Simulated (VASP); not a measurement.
# MnRh (Pm-3m) in VASP: notebook

Runs on MnRh. Level: PBEsol. Tasks: single point.

Program: VASP 6.6.1. These are calculated values, not measurements. Logs are shortened: lines on timing, memory, paths and dates and some standing lists are left out, and cuts for length are marked.

### Step 1. The cell of the first run

Symmetry: Pm-3m, No. 221, cubic system. The conventional cell has a = 3.164 Å, b = 3.164 Å, c = 3.164 Å, α = 90.00°, β = 90.00°, γ = 90.00°. Mn (site symmetry m-3m) has 8 Rh at 2.74 Å and 6 Mn at 3.16 Å within 3.6 Å. Within 3.6 Å of Rh (site symmetry m-3m) lie 8 Mn at 2.74 Å and 6 Rh at 3.16 Å.

### Step 2. Single point, PBEsol, collinear spin, ferromagnetic start (15.83 Å³/atom)

The input, INCAR:

```
PREC = Accurate
ENCUT = 520
EDIFF = 1E-7
ISMEAR = 0
SIGMA = 0.15
LREAL = F
LASPH = T
NELM = 150
ALGO = Normal
ISIF = 2
LWAVE = F
LCHARG = T
ISPIN = 2
MAGMOM = 0.7 0.2
LORBIT = 11
NUPDOWN = 0.9
LMAXMIX = 4
GGA = PS
LELF = T
LVHAR = T
NBANDS = 25
```

The input, KPOINTS:

```
Automatic mesh
0
Gamma
  16 16 16
```

The input, POSCAR:

```
MnRh
1.0
    3.1636511768      0.0000000000      0.0000000000
    0.0000000000      3.1636511768      0.0000000000
    0.0000000000      0.0000000000      3.1636511768
Mn Rh
1 1
Direct
    0.0000000000      0.0000000000      0.0000000000
    0.5000000000      0.5000000000      0.5000000000
```

Potentials or basis: VASP PAW PBE potentials, release 64 (Mn_pv, Rh_pv).

Started as:

```
> cat potpaw_PBE.64/Mn_pv/POTCAR potpaw_PBE.64/Rh_pv/POTCAR > POTCAR
> mpirun -np 1 vasp_std > vasp.out
```

OUTCAR:

```text
PREC = Accurate
   ENCUT = 520
   EDIFF = 1E-7
   ISMEAR = 0
   LREAL = F
   LASPH = T
   NELM = 150
   ISIF = 2
   ISPIN = 2
   LORBIT = 11
   NUPDOWN = 0.9
   GGA = PS

 ion  position               nearest neighbor table
   1  0.000  0.000  0.000-   2 2.74   2 2.74   2 2.74   2 2.74   2 2.74   2 2.74   2 2.74   2 2.74

   2  0.500  0.500  0.500-   1 2.74   1 2.74   1 2.74   1 2.74   1 2.74   1 2.74   1 2.74   1 2.74

  LATTYP: Found a simple cubic cell.
 ALAT       =     3.1636511768

  Lattice vectors:

 A1 = (   3.1636511768,   0.0000000000,   0.0000000000)
 A2 = (   0.0000000000,   3.1636511768,   0.0000000000)
 A3 = (   0.0000000000,   0.0000000000,   3.1636511768)

Analysis of symmetry for initial positions (statically):
=====================================================================
 Subroutine PRICEL returns:
 Original cell was already a primitive cell.

 Routine SETGRP: Setting up the symmetry group for a
 simple cubic supercell.

 Subroutine GETGRP returns: Found 48 space group operations
 (whereof 48 operations were pure point group operations)
 out of a pool of 48 trial point group operations.

The static configuration has the point symmetry O_h .

Analysis of symmetry for dynamics (positions and initial velocities):
=====================================================================
 Subroutine PRICEL returns:
 Original cell was already a primitive cell.

 Routine SETGRP: Setting up the symmetry group for a
 simple cubic supercell.

 Subroutine GETGRP returns: Found 48 space group operations
 (whereof 48 operations were pure point group operations)
 out of a pool of 48 trial point group operations.

The dynamic configuration has the point symmetry O_h .

Analysis of structural, dynamic, and magnetic symmetry:
=====================================================================
 Subroutine PRICEL returns:
 Original cell was already a primitive cell.

 Routine SETGRP: Setting up the symmetry group for a
 simple cubic supercell.

 Subroutine GETGRP returns: Found 48 space group operations
 (whereof 48 operations were pure point group operations)
 out of a pool of 48 trial point group operations.

The overall configuration has the point symmetry O_h .

 Subroutine INISYM returns: Found 48 space group operations
 (whereof 48 operations are pure point group operations),
 and found     1 'primitive' translations

----------------------------------------------------------------------------------------

[... 114 lines left out ...]
  Fermi-wavevector in a.u.,A,eV,Ry     =   1.571348  2.969416 33.594595  2.469133
  Thomas-Fermi vector in A             =   2.672945
   LORBIT       =     11    0 simple, 1 ext, 2 COOP (PROOUT), +10 PAW based schemes
   GGA     = PS    functional components
   LHFCALC =     F    Hartree Fock is set to
   AEXX    =    0.0000 exact exchange contribution
   IVDW    =     0    specifies the selected vdW correction
   LEPSILON=     F    determine dielectric tensor
   LRPA    =     F    only Hartree local field effects (RPA)
 spin polarized calculation
 Gauss-broadening in eV      SIGMA  =   0.15
  energy-cutoff  :      520.00
  volume of cell :       31.66
 maximum number of plane-waves:       876
 NGX is ok and might be reduce to    24
   NGX = 11   NGY = 11   NGZ = 11

 number of electron      27.9999981 magnetization       0.8999997

 Free energy of the ion-electron system (eV)
  ---------------------------------------------------
  ext. energy  EPLUGINS =         0.00000000
  ---------------------------------------------------
  free energy    TOTEN  =       -16.22870436 eV

  energy without entropy =      -16.16076717  energy(sigma->0) =      -16.19473577

 E-fermi :   8.1078     XC(G=0): -12.6331

 val. band max:        8.1060495311   @ k =   0.2500   0.2500   0.0625
 cond. band min:       7.4296115944   @ k =   0.3125   0.1875   0.1875
 fundamental gap:     -0.6764379368
 Fermi energy:         7.4226298382

 spin component 1

 k-point     1 :       0.0000    0.0000    0.0000
  band No.  band energies     occupation
      1     -40.7495      1.00000
      2     -40.7495      1.00000
      3     -40.7495      1.00000
      4     -38.2887      1.00000
      5     -38.2887      1.00000
      6     -38.2887      1.00000
[... 661 lines left out ...]
     24      24.4408      0.00000
     25      25.6694      0.00000

 [... further k-points ...]

 spin component 2

 k-point     1 :       0.0000    0.0000    0.0000
  band No.  band energies     occupation
      1     -39.1860      1.00000
      2     -39.1860      1.00000
      3     -39.1860      1.00000
      4     -38.6868      1.00000
      5     -38.6868      1.00000
      6     -38.6868      1.00000
[... 661 lines left out ...]
     24      24.4705      0.00000
     25      25.8807      0.00000

 [... further k-points ...]

------------------------ aborting loop because EDIFF is reached ----------------------------------------

  FORCE on cell =-STRESS in cart. coord.  units (eV):
  Direction    XX          YY          ZZ          XY          YZ          ZX
  --------------------------------------------------------------------------------------
  -------------------------------------------------------------------------------------
  Total       -6.5799926     -6.5799926     -6.5799926     -0.0000000      0.0000000      0.0000000
  in kB     -332.9432472   -332.9432472   -332.9432472     -0.0000000      0.0000000      0.0000000
  external PRESSURE =    -332.9432472 kB  Pullay stress =       0.0000000 kB

 VOLUME and BASIS-vectors are now :
 -----------------------------------------------------------------------------
  energy-cutoff  :      520.00
  volume of cell :       31.66
      direct lattice vectors                 reciprocal lattice vectors
     3.163651177  0.000000000  0.000000000     0.316090474  0.000000000  0.000000000
     0.000000000  3.163651177  0.000000000     0.000000000  0.316090474  0.000000000
     0.000000000  0.000000000  3.163651177     0.000000000  0.000000000  0.316090474

 POSITION                                       TOTAL-FORCE (eV/Angst)
 -----------------------------------------------------------------------------------
      0.00000      0.00000      0.00000         0.000000      0.000000      0.000000
      1.58183      1.58183      1.58183         0.000000      0.000000      0.000000
 -----------------------------------------------------------------------------------
    total drift:                                0.000000      0.000000     -0.000000

  FREE ENERGIE OF THE ION-ELECTRON SYSTEM (eV)
  ---------------------------------------------------
  free  energy   TOTEN  =       -16.2287043579 eV

  energy  without entropy=      -16.1607671750  energy(sigma->0) =      -16.19473577

 total charge

# of ion       s       p       d       tot
------------------------------------------
    1        0.303   6.209   4.951  11.463
    2        0.359   6.213   6.998  13.570
--------------------------------------------------
tot          0.661  12.422  11.950  25.033

 magnetization (x)

# of ion       s       p       d       tot
------------------------------------------
    1        0.003   0.000   1.483   1.486
    2       -0.022  -0.025  -0.539  -0.587
--------------------------------------------------
tot         -0.020  -0.025   0.944   0.900
```

stdout:

```text
POSCAR found type information on POSCAR MnRh
 POSCAR found :  2 types and       2 ions
 scaLAPACK will be used
 -----------------------------------------------------------------------------
|                                                                             |
|                                                                             |
|     You enforced a specific xc type in the INCAR file but a different       |
|     I HOPE YOU KNOW WHAT YOU ARE DOING!                                     |
|                                                                             |
 -----------------------------------------------------------------------------

 LDA part: xc-table for (Slater+PW92), standard interpolation
 POSCAR, INCAR and KPOINTS ok, starting setup
 FFT: planning ... GRIDC
 FFT: planning ... GRID_SOFT
 FFT: planning ... GRID
 WAVECAR not read
 entering main loop
```

It took 2.1 min on 1 thread of Intel Xeon Platinum 8488C (Sapphire Rapids), shared host; peak memory 0.3 GiB.

What came out:

| Property | Result |
| --- | --- |
| Free energy | -16.2287 eV |
| Pressure | -33.3 GPa |
| Net moment | 0.90 μB per cell |
| Site moments | Mn +1.49; Rh -0.59 μB |
| Valence electrons inside the program's atomic spheres | Mn 11.46; Rh 13.57 |

Caveat: the cell stands under tension; the PAW data sets were made with another functional, which shifts forces and pressure a little; the total moment is fixed, so each spin has its own Fermi level and the state may be an excited one.

### Step 3. Single point, PBEsol, collinear spin, ferromagnetic start (15.83 Å³/atom)

The input, INCAR:

```
SYSTEM = MnRh
PREC     = Accurate       ! precision mode
ENCUT    = 520            ! plane-wave cutoff, eV
EDIFF    = 1E-6           ! SCF threshold, eV
ISMEAR   = 0              ! smearing method
SIGMA    = 0.15           ! smearing width, eV
LREAL    = .FALSE.        ! projectors in reciprocal space
LASPH    = .TRUE.         ! aspherical terms in the spheres
NELM     = 150            ! most SCF steps
ALGO     = Normal         ! electronic algorithm
ISIF     = 2              ! what is computed and relaxed
LWAVE    = .FALSE.        ! write WAVECAR
LCHARG   = .FALSE.        ! write CHGCAR
ISPIN    = 2              ! spin polarisation
MAGMOM   = 2.1 0.6        ! initial moments
LORBIT   = 11             ! projections on sites
NUPDOWN  = 2.7            ! fixed moment
LMAXMIX  = 4              ! l up to which the mixer works
GGA      = PS             ! functional
NBANDS   = 25             ! bands
```

The input, KPOINTS:

```
regular mesh
0
G
  16 16 16
  0 0 0
```

POSCAR is that of step 2.

Potentials or basis: VASP PAW PBE potentials, release 64 (Mn_pv, Rh_pv).

Started as:

```
> cat potpaw_PBE.64/Mn_pv/POTCAR potpaw_PBE.64/Rh_pv/POTCAR > POTCAR
> mpirun -np 1 vasp_std > vasp.out
```

OUTCAR:

```text
SYSTEM = MnRh
   PREC = Accurate
   ENCUT = 520
   EDIFF = 1E-6
   ISMEAR = 0
   LREAL = .FALSE.
   LASPH = .TRUE.
   NELM = 150
   ISIF = 2
   ISPIN = 2
   LORBIT = 11
   NUPDOWN = 2.7
   GGA = PS

 ion  position               nearest neighbor table
   1  0.000  0.000  0.000-   2 2.74   2 2.74   2 2.74   2 2.74   2 2.74   2 2.74   2 2.74   2 2.74

   2  0.500  0.500  0.500-   1 2.74   1 2.74   1 2.74   1 2.74   1 2.74   1 2.74   1 2.74   1 2.74

  LATTYP: Found a simple cubic cell.
 ALAT       =     3.1636511768

  Lattice vectors:

 A1 = (   3.1636511768,   0.0000000000,   0.0000000000)
 A2 = (   0.0000000000,   3.1636511768,   0.0000000000)
 A3 = (   0.0000000000,   0.0000000000,   3.1636511768)

Analysis of symmetry for initial positions (statically):
=====================================================================
 Subroutine PRICEL returns:
 Original cell was already a primitive cell.

 Routine SETGRP: Setting up the symmetry group for a
 simple cubic supercell.

 Subroutine GETGRP returns: Found 48 space group operations
 (whereof 48 operations were pure point group operations)
 out of a pool of 48 trial point group operations.

The static configuration has the point symmetry O_h .

Analysis of symmetry for dynamics (positions and initial velocities):
=====================================================================
 Subroutine PRICEL returns:
 Original cell was already a primitive cell.

 Routine SETGRP: Setting up the symmetry group for a
 simple cubic supercell.

 Subroutine GETGRP returns: Found 48 space group operations
 (whereof 48 operations were pure point group operations)
 out of a pool of 48 trial point group operations.

The dynamic configuration has the point symmetry O_h .

Analysis of structural, dynamic, and magnetic symmetry:
=====================================================================
 Subroutine PRICEL returns:
 Original cell was already a primitive cell.

 Routine SETGRP: Setting up the symmetry group for a
 simple cubic supercell.

 Subroutine GETGRP returns: Found 48 space group operations
 (whereof 48 operations were pure point group operations)
 out of a pool of 48 trial point group operations.

The overall configuration has the point symmetry O_h .

 Subroutine INISYM returns: Found 48 space group operations
 (whereof 48 operations are pure point group operations),
 and found     1 'primitive' translations

----------------------------------------------------------------------------------------

                                     Primitive cell

  volume of cell :      31.6640

  direct lattice vectors                    reciprocal lattice vectors
     3.163651177  0.000000000  0.000000000     0.316090474  0.000000000  0.000000000
     0.000000000  3.163651177  0.000000000     0.000000000  0.316090474  0.000000000
     0.000000000  0.000000000  3.163651177     0.000000000  0.000000000  0.316090474

  length of vectors
     3.163651177  3.163651177  3.163651177     0.316090474  0.316090474  0.316090474

  position of ions in fractional coordinates (direct lattice)
     0.000000000  0.000000000  0.000000000
     0.500000000  0.500000000  0.500000000

  ion indices of the primitive-cell ions
   primitive index   ion index
                 1           1
                 2           2

----------------------------------------------------------------------------------------
[... 62 lines left out ...]
   ISTART =      0    job   : 0-new  1-cont  2-samecut
   ICHARG =      2    charge: 1-file 2-atom 10-const
   ISPIN  =      2    spin polarized calculation?
   LNONCOLLINEAR =      F non collinear calculations
   LSORBIT =      F    spin-orbit coupling
   LASPH  =      T    aspherical Exc in radial PAW
   ENCUT  =  520.0 eV  38.22 Ry    6.18 a.u.   5.88  5.88  5.88*2*pi/ulx,y,z
   NELM   =    150;   NELMIN=  2; NELMDL= -5     # of ELM steps
   EDIFF  = 0.1E-05   stopping-criterion for ELM
   LREAL  =      F    real-space projection
   EDIFFG = 0.1E-04   stopping-criterion for IOM
   NSW    =      0    number of steps for IOM
   IBRION =     -1    ionic relax: 0-MD 1-quasi-New 2-CG
   NFREE  =      0    steps in history (QN), initial steepest desc. (CG)
   ISIF   =      2    stress and relaxation
   ISYM   =      2    0-nonsym 1-usesym 2-fastsym
   POTIM  = 0.5000    time-step for ionic-motion
   TEBEG  =    0.0;   TEEND  =   0.0 temperature during run
   PSTRESS=    0.0 pullay stress
   NELECT =      28.0000    total number of electrons
   NUPDOWN=       2.7000    fix difference up-down
   EMIN   =  10.00;   EMAX   =-10.00  energy-range for DOS
   EFERMI =   0.00;   METHOD = LEGACY
   ISMEAR =     0;   SIGMA  =   0.15  broadening in eV -4-tet -1-fermi 0-gaus
   EFERMI_NEDOS =   21; number of points for ismear=-14 and -15
   IALGO  =     38    algorithm
   IMIX   =      4    mixing-type and parameters
     AMIX     =   0.40;   BMIX     =  1.00
     AMIX_MAG =   1.60;   BMIX_MAG =  1.00
  volume/ion in A,a.u.               =      15.83       106.84
  Fermi-wavevector in a.u.,A,eV,Ry     =   1.571348  2.969416 33.594595  2.469133
  Thomas-Fermi vector in A             =   2.672945
   LORBIT       =     11    0 simple, 1 ext, 2 COOP (PROOUT), +10 PAW based schemes
   GGA     = PS    functional components
   LHFCALC =     F    Hartree Fock is set to
   AEXX    =    0.0000 exact exchange contribution
   IVDW    =     0    specifies the selected vdW correction
   LEPSILON=     F    determine dielectric tensor
   LRPA    =     F    only Hartree local field effects (RPA)
 spin polarized calculation
 Gauss-broadening in eV      SIGMA  =   0.15
  energy-cutoff  :      520.00
  volume of cell :       31.66
 maximum number of plane-waves:       876
 NGX is ok and might be reduce to    24
   NGX = 11   NGY = 11   NGZ = 11

 number of electron      27.9999980 magnetization       2.6999997

 Free energy of the ion-electron system (eV)
  ---------------------------------------------------
  ext. energy  EPLUGINS =         0.00000000
  ---------------------------------------------------
  free energy    TOTEN  =       -17.04081375 eV

  energy without entropy =      -16.99829523  energy(sigma->0) =      -17.01955449

 E-fermi :   8.4346     XC(G=0): -12.6075

 val. band max:        8.4331255482   @ k =   0.3750   0.2500   0.0625
 cond. band min:       7.5344652747   @ k =   0.1875   0.1875   0.1875
 fundamental gap:     -0.8986602735
 Fermi energy:         7.5302080794

 spin component 1

 k-point     1 :       0.0000    0.0000    0.0000
  band No.  band energies     occupation
      1     -41.5470      1.00000
      2     -41.5470      1.00000
      3     -41.5470      1.00000
      4     -38.1021      1.00000
      5     -38.1021      1.00000
      6     -38.1021      1.00000
[... 661 lines left out ...]
     24      24.4209      0.00000
     25      25.5221      0.00000

 [... further k-points ...]

 spin component 2

 k-point     1 :       0.0000    0.0000    0.0000
  band No.  band energies     occupation
      1     -38.4967      1.00000
      2     -38.4967      1.00000
      3     -38.4967      1.00000
      4     -38.1476      1.00000
      5     -38.1476      1.00000
      6     -38.1476      1.00000
[... 661 lines left out ...]
     24      24.5742      0.00000
     25      26.0936      0.00000

 [... further k-points ...]
[... 5 lines left out ...]
  --------------------------------------------------------------------------------------
  -------------------------------------------------------------------------------------
  Total       -5.1332664     -5.1332664     -5.1332664      0.0000000      0.0000000     -0.0000000
  in kB     -259.7398627   -259.7398627   -259.7398627      0.0000000      0.0000000     -0.0000000
  external PRESSURE =    -259.7398627 kB  Pullay stress =       0.0000000 kB

 VOLUME and BASIS-vectors are now :
 -----------------------------------------------------------------------------
  energy-cutoff  :      520.00
  volume of cell :       31.66
      direct lattice vectors                 reciprocal lattice vectors
     3.163651177  0.000000000  0.000000000     0.316090474  0.000000000  0.000000000
     0.000000000  3.163651177  0.000000000     0.000000000  0.316090474  0.000000000
     0.000000000  0.000000000  3.163651177     0.000000000  0.000000000  0.316090474

 POSITION                                       TOTAL-FORCE (eV/Angst)
 -----------------------------------------------------------------------------------
      0.00000      0.00000      0.00000         0.000000      0.000000      0.000000
      1.58183      1.58183      1.58183         0.000000      0.000000      0.000000
 -----------------------------------------------------------------------------------
    total drift:                                0.000000      0.000000     -0.000000

  FREE ENERGIE OF THE ION-ELECTRON SYSTEM (eV)
  ---------------------------------------------------
  free  energy   TOTEN  =       -17.0408137534 eV

  energy  without entropy=      -16.9982952268  energy(sigma->0) =      -17.01955449

 total charge

# of ion       s       p       d       tot
------------------------------------------
    1        0.313   6.221   4.900  11.434
    2        0.362   6.210   7.039  13.610
--------------------------------------------------
tot          0.674  12.431  11.939  25.044

 magnetization (x)

# of ion       s       p       d       tot
------------------------------------------
    1        0.018   0.009   3.128   3.155
    2       -0.039  -0.024  -0.452  -0.515
--------------------------------------------------
tot         -0.020  -0.015   2.675   2.640
```

It took 1.9 min on 1 thread of Intel Xeon Platinum 8488C (Sapphire Rapids), shared host; peak memory 0.3 GiB.

Results:

```yaml
Free_energy: -17.0408 eV
Pressure: -26.0 GPa
Net_moment: 2.70 μB per cell
Site_moments: Mn +3.15; Rh -0.52 μB
Valence_electrons_inside_the_program's_atomic_spheres: Mn 11.43; Rh 13.61
```

Caveat: the cell stands under tension; the PAW data sets were made with another functional, which shifts forces and pressure a little; the total moment is fixed, so each spin has its own Fermi level and the state may be an excited one.
